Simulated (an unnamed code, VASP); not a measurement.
# Cross-check of Al2O3 (amorphous Al2O3) between VASP and the unnamed code

Wanted: the spread between two codes on one cell, functional and k mesh. The cell is taken from a series of runs on this material, whose earlier steps may have relaxed, scaled, displaced or heated it; both programs get it as it stands.

Program: the unnamed code. Level of theory: plane waves, with VASP 6.6.1 beside it; PBE. Results are calculated unless marked as measured.

**1. Set-up**

The cell holds 155 atoms: 62 Al and 93 O. Its edges and angles: a = 12.259 Å, b = 12.259 Å, c = 12.259 Å, α = 90.0°, β = 90.0°, γ = 90.0°. As first built, before any earlier steps moved the atoms or strained the cell (in the runner's words): 155 atoms (62 Al, 93 O) placed at random at 2.85 g/cm^3, melted at 5000 K for 10 ps at fixed volume with the Morse and Coulomb pair potential with partial charges (Pedone, Malavasi, Menziani, Cormack and Segre, J. Phys. Chem. B 110, 11780 (2006)). Quenched from 5000 K to 300 K at 20 K/ps and fixed volume, held 5 ps, then minimised at fixed cell.

**2. VASP: single point, PBE**

A single point takes one fixed geometry, so differences don't come from the geometry; what else differs is listed under the comparison.

Lines of VASP's logs that name or quote its potential files are left out.

The input, INCAR:

```
SYSTEM = Al2O3
PREC = Accurate
ENCUT = 520
EDIFF = 1E-06
NELM = 120
ISMEAR = 0
SIGMA = 0.05
LREAL = Auto
ALGO = Normal
GGA = PE
NBANDS = 480
LORBIT = 11
LWAVE = .FALSE.
LCHARG = .FALSE.
ISIF = 2
LASPH = .TRUE.
GGA_COMPAT = .FALSE.
EFERMI = MIDGAP
```

The input, POSCAR:

```
Al2O3
1.0
   12.2588000000      0.0000000000      0.0000000000
    0.0000000000     12.2588000000      0.0000000000
    0.0000000000      0.0000000000     12.2588000000
Al O
62 93
Direct
    0.9277800000      0.0136800000      0.3764300000
    0.3786600000      0.7829300000      0.8894000000
    0.0627800000      0.5402800000      0.2306800000
    0.8678600000      0.3527600000      0.6674300000
    0.2390500000      0.6207800000      0.0102600000
    0.0714900000      0.3457200000      0.3929800000
    0.9484400000      0.2205800000      0.2006200000
    0.8910200000      0.8470400000      0.5639800000
    0.7156400000      0.5873200000      0.9817600000
    0.8505800000      0.5871800000      0.7840200000
    0.5169300000      0.0664500000      0.7091900000
    0.9769100000      0.5689900000      0.0030400000
    0.8157400000      0.5864500000      0.2224100000
    0.0804900000      0.2510300000      0.6491400000
    0.3770100000      0.5595600000      0.3697000000
    0.1425600000      0.0939100000      0.2204300000
    0.0634800000      0.4548300000      0.8062200000
    0.3186200000      0.2140700000      0.6520900000
    0.9014400000      0.0920600000      0.9362400000
    0.2903900000      0.9969300000      0.5626800000
    0.6338300000      0.4235100000      0.1790000000
    0.8507200000      0.5062300000      0.4733700000
    0.8003800000      0.0200500000      0.1784600000
    0.5283200000      0.3280800000      0.6531600000
    0.4328000000      0.7641300000      0.1281400000
    0.6919300000      0.2004400000      0.2397200000
    0.1235600000      0.8491500000      0.6892700000
    0.5394500000      0.9804800000      0.1822400000
    0.2544600000      0.3661900000      0.2173800000
    0.2531800000      0.6135600000      0.7640100000
[... 119 atom lines left out ...]
    0.2099000000      0.0473100000      0.1024500000
    0.4308100000      0.8042600000      0.7645600000
    0.4216300000      0.3567800000      0.8961600000
    0.8765100000      0.0429100000      0.0649200000
    0.8259200000      0.9606600000      0.6298800000
    0.6599900000      0.0809300000      0.7551700000
```

The input, KPOINTS:

```
Automatic mesh
0
Gamma
1 1 1
0 0 0
```

Potentials, in the order of the species: Al and O (PBE family, release 64).

Run with:

```
> export OMP_NUM_THREADS=3
> mpirun -np 1 vasp_gam
```

Numbers of over 12 decimals in the logs are rounded to 6 here.

The program printed:

```text
[banner, memory and clock lines left out]
running    1 mpi-ranks, on    1 nodes
[...]
Offloading initialized ...    1 GPUs detected
[...]
LDA part: xc-table for (Slater+PW92), standard interpolation
 POSCAR, INCAR and KPOINTS ok, starting setup
[...]
entering main loop
       N       E                     dE             d eps       ncg     rms          rms(c)
DAV:   1     0.638509127833E+04    0.63851E+04   -0.43243E+05   976   0.151E+03
DAV:   2    -0.721009827665E+03   -0.71061E+04   -0.68648E+04  1176   0.361E+02
DAV:   3    -0.129772160293E+04   -0.57671E+03   -0.57261E+03  1136   0.109E+02
DAV:   4    -0.130919299423E+04   -0.11471E+02   -0.11425E+02  1136   0.168E+01
[...]
DAV:  17    -0.113579965882E+04    0.44355E-05   -0.13072E-04  1144   0.217E-02    0.166E-02
DAV:  18    -0.113579965600E+04    0.28264E-05   -0.17263E-05  1064   0.814E-03    0.827E-03
DAV:  19    -0.113579965650E+04   -0.50014E-06   -0.61737E-06  1072   0.592E-03
   1 F= -.11357997E+04 E0= -.11357997E+04  d E =0.000000E+00
```

Parts of OUTCAR (step 2):

```text
  FREE ENERGIE OF THE ION-ELECTRON SYSTEM (eV)
  ---------------------------------------------------
  free  energy   TOTEN  =     -1135.7996564959 eV

  energy  without entropy=    -1135.7996564959  energy(sigma->0) =    -1135.79965650
```

The run ends at a pressure of 3.40 GPa, with forces up to 1.6 eV/Å.

**3. The unnamed code: single point, PBE**

The unnamed code runs on its default PAW (the set named soft_2) files.

The same cell, functional, mesh and smearing now go to the unnamed code, which takes its cutoff from its data sets.

The input, input.yaml:

```yaml
crystal:
  lattice:
    - [12.2588, 0.0, 0.0]
    - [0.0, 12.2588, 0.0]
    - [0.0, 0.0, 12.2588]
  atoms:
    - { symbol: Al, position: [0.92778, 0.01368, 0.37643] }
    - { symbol: Al, position: [0.37866, 0.78293, 0.8894] }
    - { symbol: Al, position: [0.06278, 0.54028, 0.23068] }
    - { symbol: Al, position: [0.86786, 0.35276, 0.66743] }
    - { symbol: Al, position: [0.23905, 0.62078, 0.01026] }
    - { symbol: Al, position: [0.07149, 0.34572, 0.39298] }
    - { symbol: Al, position: [0.94844, 0.22058, 0.20062] }
    - { symbol: Al, position: [0.89102, 0.84704, 0.56398] }
    - { symbol: Al, position: [0.71564, 0.58732, 0.98176] }
    - { symbol: Al, position: [0.85058, 0.58718, 0.78402] }
    - { symbol: Al, position: [0.51693, 0.06645, 0.70919] }
    - { symbol: Al, position: [0.97691, 0.56899, 0.00304] }
    - { symbol: Al, position: [0.81574, 0.58645, 0.22241] }
    - { symbol: Al, position: [0.08049, 0.25103, 0.64914] }
    - { symbol: Al, position: [0.37701, 0.55956, 0.3697] }
    - { symbol: Al, position: [0.14256, 0.09391, 0.22043] }
    - { symbol: Al, position: [0.06348, 0.45483, 0.80622] }
    - { symbol: Al, position: [0.31862, 0.21407, 0.65209] }
    - { symbol: Al, position: [0.90144, 0.09206, 0.93624] }
    - { symbol: Al, position: [0.29039, 0.99693, 0.56268] }
    - { symbol: Al, position: [0.63383, 0.42351, 0.179] }
    - { symbol: Al, position: [0.85072, 0.50623, 0.47337] }
    - { symbol: Al, position: [0.80038, 0.02005, 0.17846] }
    - { symbol: Al, position: [0.52832, 0.32808, 0.65316] }
    - { symbol: Al, position: [0.4328, 0.76413, 0.12814] }
    - { symbol: Al, position: [0.69193, 0.20044, 0.23972] }
    - { symbol: Al, position: [0.12356, 0.84915, 0.68927] }
    - { symbol: Al, position: [0.53945, 0.98048, 0.18224] }
    - { symbol: Al, position: [0.25446, 0.36619, 0.21738] }
    - { symbol: Al, position: [0.25318, 0.61356, 0.76401] }
[... 119 atom lines left out ...]
    - { symbol: O, position: [0.2099, 0.04731, 0.10245] }
    - { symbol: O, position: [0.43081, 0.80426, 0.76456] }
    - { symbol: O, position: [0.42163, 0.35678, 0.89616] }
    - { symbol: O, position: [0.87651, 0.04291, 0.06492] }
    - { symbol: O, position: [0.82592, 0.96066, 0.62988] }
    - { symbol: O, position: [0.65999, 0.08093, 0.75517] }
kpoints:
  mp_grid: { grid: [1, 1, 1] }
hamiltonian:
  xc: pbe
scf:
  occupations: { method: gaussian, width: 0.05 }
output:
  forces: true
```

Run with:

```
> dft run input.yaml --threads 4 --pin off --max-ram 8192MiB --backend cpu --events-out ev --progress --plain --runs-dir out
```

The program printed:

```text
Engine: dft, aarch64-unknown-linux-gnu
Pseudopotentials: kind: paw
Pseudopotential: Al, paw, valence charge 3, recommended cutoff 420 eV (normal), Al.paw
Pseudopotential: O, paw, valence charge 6, recommended cutoff 420 eV (normal), O.paw
Functional definition: PBE
  parameter kappa = 0.804
  parameter beta = 0.066725
  exchange = pbe_x(kappa = kappa, mu = beta*pi^2/3)
  correlation = pbe_c(beta = beta)
Crystal: 155 atoms, lattice volume = 1842.230 Å³
Basis set: ecut = 420 eV, 36041 PW (Γ), exchange–correlation on 180×180×180 points (8 copies of the dense FFT grid, shifted against one another)
Bands: 527, of which v1, the nominal top of the filled ones, is band 372 counted from 1 (371 counted from 0)
Symmetry: 1 space group operations
Space group: P1 (ITA 1), of the structure as read, at distance tolerance 1.2e-4 Å
k-points: 1
Non-local potential: Al, projectors of the file, l = 0: 2, l = 1: 2, l = 2: 1
Non-local potential: O, projectors of the file, l = 0: 2, l = 1: 2, l = 2: 1
PAW form: soft (Blöchl's): semilocal exchange-correlation on the pseudo side does not see the compensation charge
PAW one-centre angular grid: Al, 110 points (default); XC on 64 Gauss nodes
PAW one-centre angular grid: O, 110 points (default); XC on 64 Gauss nodes
Initial density: superposition of atomic densities (neutral atoms: chi_scale 0, normalization atom), corrected by the library's trained network
Initial wavefunctions: pseudopotential atomic-orbital guess
Functional: x = pbe(κ = 0.804, μ = 0.219515), c = pbe(β = 0.066725)
SCF iter   1: F=—  HF=-86305.255494 eV  |F-HF|=—  |Δ(HF+E_count)|=         —  Δρ=2.20e-3  dr2=1.21e-1  ethr=1.77e-3  ⟨swp⟩=6.0  Hψ=2364  notcnv=0  defer=71
preconditioner: auto → Resta (q_TF=auto, 2.346 Å⁻¹)  ε∞=3.3  [insulator: Δε(μ)=3.189 eV  Ē_g=15.478 eV  σ=0.050 eV  W_gap=1.00  n_scr=388 (ndim 8)  ℏωp=23.6 eV  f_vac=0.082  D(μ)=0.00/eV (n_scr^D=0)  ε∞_Penn≈3.3]
SCF iter   2: F=—  HF=-86305.242033 eV  |F-HF|=—  |Δ(HF+E_count)|=   1.35e-2  Δρ=1.21e-3  dr2=2.93e-2  ethr=1.63e-5  ⟨swp⟩=2.0  Hψ=986  notcnv=0  defer=146
SCF iter   3: F=—  HF=-86305.248281 eV  |F-HF|=—  |Δ(HF+E_count)|=   6.25e-3  Δρ=5.35e-4  dr2=7.96e-3  ethr=3.94e-6  ⟨swp⟩=2.0  Hψ=689  notcnv=0  defer=50
automatic band count: iteration 3 solves 431 bands in place of 527: the levels show a gap, and the empty bands left out lie too high to hold charge; the band table lists the bands solved (type scf.n_extra_bands for more)
SCF iter   4: F=—  HF=-86305.249493 eV  |F-HF|=—  |Δ(HF+E_count)|=   1.21e-3  Δρ=1.50e-4  dr2=4.89e-4  ethr=1.07e-6  ⟨swp⟩=2.0  Hψ=689  notcnv=0  defer=50
SCF iter   5: F=—  HF=-86305.249487 eV  |F-HF|=—  |Δ(HF+E_count)|=   6.15e-6  Δρ=9.97e-5  dr2=1.56e-4  ethr=6.57e-8  ⟨swp⟩=2.0  Hψ=682  notcnv=0  defer=50
SCF iter   6: F=—  HF=-86305.249463 eV  |F-HF|=—  |Δ(HF+E_count)|=   2.41e-5  Δρ=2.76e-5  dr2=1.69e-5  ethr=2.10e-8  ⟨swp⟩=2.0  Hψ=682  notcnv=0  defer=50
SCF iter   7: F=—  HF=-86305.253405 eV  |F-HF|=—  |Δ(HF+E_count)|=   3.94e-3  Δρ=1.08e-5  dr2=2.63e-6  ethr=2.27e-9  ⟨swp⟩=2.0  Hψ=803  notcnv=0  defer=52
SCF iter   8: F=—  HF=-86305.253405 eV  |F-HF|=—  |Δ(HF+E_count)|=   1.58e-7  Δρ=7.72e-6  dr2=9.56e-7  ethr=3.53e-10  ⟨swp⟩=2.0  Hψ=750  notcnv=0  defer=52
SCF iter   9: F=-86305.253404 eV  HF=-86305.253405 eV  |F-HF|=5.12e-8  |Δ(HF+E_count)|=   2.98e-7  Δρ=2.25e-6  dr2=8.20e-8  ethr=1.34e-11  ⟨swp⟩=3.0  Hψ=1714  notcnv=0
SCF 1 converged in 9 iterations: F = -86305.253404 eV  dr2 = 8.20e-8
  greatest PAW one-centre occupation: 0.865 electrons in one spin orbital (limit 2), on the O atom at site 119 (counted from 0), in its partial waves of l = 0
SCF converged after 9 iterations
Free energy (F): -86305.253404 eV
Harris-Foulkes:  -86305.253405 eV  (|F-HF|=5.12e-8)
Internal energy: -86305.253404 eV  (E = F + TS)
E sigma→0 (E₀):  -86305.253404 eV
Fermi energy:    6.295736 eV
--- Per-component energies (eV) ---
  E_band       = -1831.551188
  E_kinetic    = 18162.201302
  E_local      = -46032.011011  (includes V_loc(G=0)·N_el)
  E_nonlocal   = 5073.147043
  E_hartree    = 17643.879031
  E_xc         = -9433.267453
  E_vxc        = -10690.867421  (∫ρ·V_xc dr)
  E_paw        = -43753.715198  (= ΣΔE_a)
  E_vpaw       = -3632.005279  (= ΣTr[D̂ρ^β])
  E_aug_tail   = 0.235119  (compensation charges beyond the density's cutoff)
  E_ewald      = -27965.722236
  E_smearing   = -0.000000  (= −TS)
  E_closure    = 0.000000  (closes the sum)
  Σ components = -86305.253404   (vs F -86305.253404, Δ=0.00e0)
--- Forces (eV/Å), atoms counted from 1 ---
  atom   1  Al    -0.15167706     0.07932893     0.10632578
  atom   2  Al     0.70937262     0.25311534     0.31098445
  atom   3  Al     0.26186402     0.27952543     0.08576101
  atom   4  Al     0.23776880     0.03883738    -0.07519947
  atom   5  Al     0.11181594    -0.09826417     0.18902804
  atom   6  Al     0.39028400    -0.30697157     0.43723073
  atom   7  Al     0.43953661    -0.43105214    -0.21580461
  atom   8  Al     0.01959343     0.24779250    -0.36051100
  atom   9  Al    -0.23913310    -0.28956269     0.09660476
  atom  10  Al    -0.37884244    -0.63547207     0.10512699
  atom  11  Al    -0.20771554    -0.28669905     0.16180480
  atom  12  Al     0.37927151    -0.07585911     0.21603702
  atom  13  Al     0.05515354     0.59690970     0.13617475
  atom  14  Al    -0.33171161    -0.22533951    -0.22262731
  atom  15  Al    -0.23209420     0.23866284    -0.31448489
  atom  16  Al    -0.13805746     0.13812337     0.06562976
  atom  17  Al    -0.14338086     0.04984259     0.05341350
  atom  18  Al    -0.28576134    -0.11801934    -0.33663139
  atom  19  Al    -0.26927247     0.04638834     0.25531879
  atom  20  Al    -0.04288180     0.37891748    -0.29681670
  atom  21  Al     0.16889525     0.17591446     0.08202208
  atom  22  Al     0.04867869     0.31693391     0.54589524
  atom  23  Al     0.04357799    -0.05262380    -0.15267839
  atom  24  Al    -0.25870577     0.52095153     0.06741233
[...]
atom 148  O     -0.23057225    -0.52938894    -0.05932407
  atom 149  O     -0.67145785     0.70446119    -0.09927640
  atom 150  O     -0.80891476     0.39943174    -0.46688891
  atom 151  O     -0.57141628    -0.21501135    -0.83162543
  atom 152  O     -0.12705754    -0.03397021    -0.51435359
  atom 153  O      0.52266367    -0.45419094    -0.03599840
  atom 154  O     -0.40689021    -0.12587532     0.18300329
  atom 155  O     -0.57360705    -0.25549732    -0.51767798
  max |Σ_I F_I| component: 1.21e-4 eV/Å
```

It took 24 s on 4 threads of Arm Neoverse V2, shared host; peak memory 2.6 GiB.

The column dr2 measures how far the density is from self-consistency, as an energy; F and HF (Harris–Foulkes) agree once it is small.

**4. Side by side**

Known differences besides the potentials themselves: the cutoff is 420 eV in the unnamed code and 520 eV in VASP (PREC = Accurate, projectors in real space). Total energies have different zeros and are not compared.

Compared:

| quantity | unnamed code | VASP | difference |
| --- | --- | --- | --- |
| gap on the k mesh (eV) | 3.102 | 3.087 | +0.015 |

Forces on 9 of the 155 atoms, those with the largest forces and the largest differences (eV/Å; atoms numbered as in POSCAR):

```
atom         unnamed x, y, z            VASP x, y, z
 Al9   -0.239, -0.290, 0.097   -0.215, -0.278, 0.139
Al45   -0.870, 0.268, -0.086   -0.856, 0.232, -0.097
 O71   -1.327, 0.018, -0.500   -1.356, 0.015, -0.504
 O72    0.306, -0.253, 1.069    0.320, -0.271, 1.081
 O84  -0.790, -0.035, -0.746  -0.792, -0.031, -0.762
O118     0.131, 1.188, 0.141     0.131, 1.205, 0.148
O127    1.041, -1.105, 0.397    1.050, -1.122, 0.404
O138   -0.542, 0.155, -1.114   -0.548, 0.143, -1.132
O146    1.061, 0.262, -0.130    1.099, 0.276, -0.123
```

The forces differ by 11 meV/Å r.m.s., which is 3.0 % of the r.m.s. force of 0.376 eV/Å (both taken over all components). A gap on the mesh is an upper bound, since the band edges may lie between its points.

**5. Results**

```
r.m.s. force difference (single point, PBE) : 3.0 % of the r.m.s. force
```

**Reading.** The r.m.s. force difference is 3.0 % of the r.m.s. force (single point, PBE), at about the 3 % picked in this series as the mark of a large difference. Such differences can come from data sets, numerical settings and the points named under the comparisons, not from the functional's error against experiment.

[Lines on the potential files, build, host, timing and source positions are cut from VASP's logs without a mark.]

[Logs are printed without paths, hosts, clocks, repeated set-up lines and the standing remarks that a program may print on its own settings, such as how far it seeks lower states.]

[Hosts, paths, dates, database ids (printed as entryN), source tags and the programs' standing remarks are cut or masked in the printed files.]

[VASP runs that did not converge can be left out without a line of their own.]
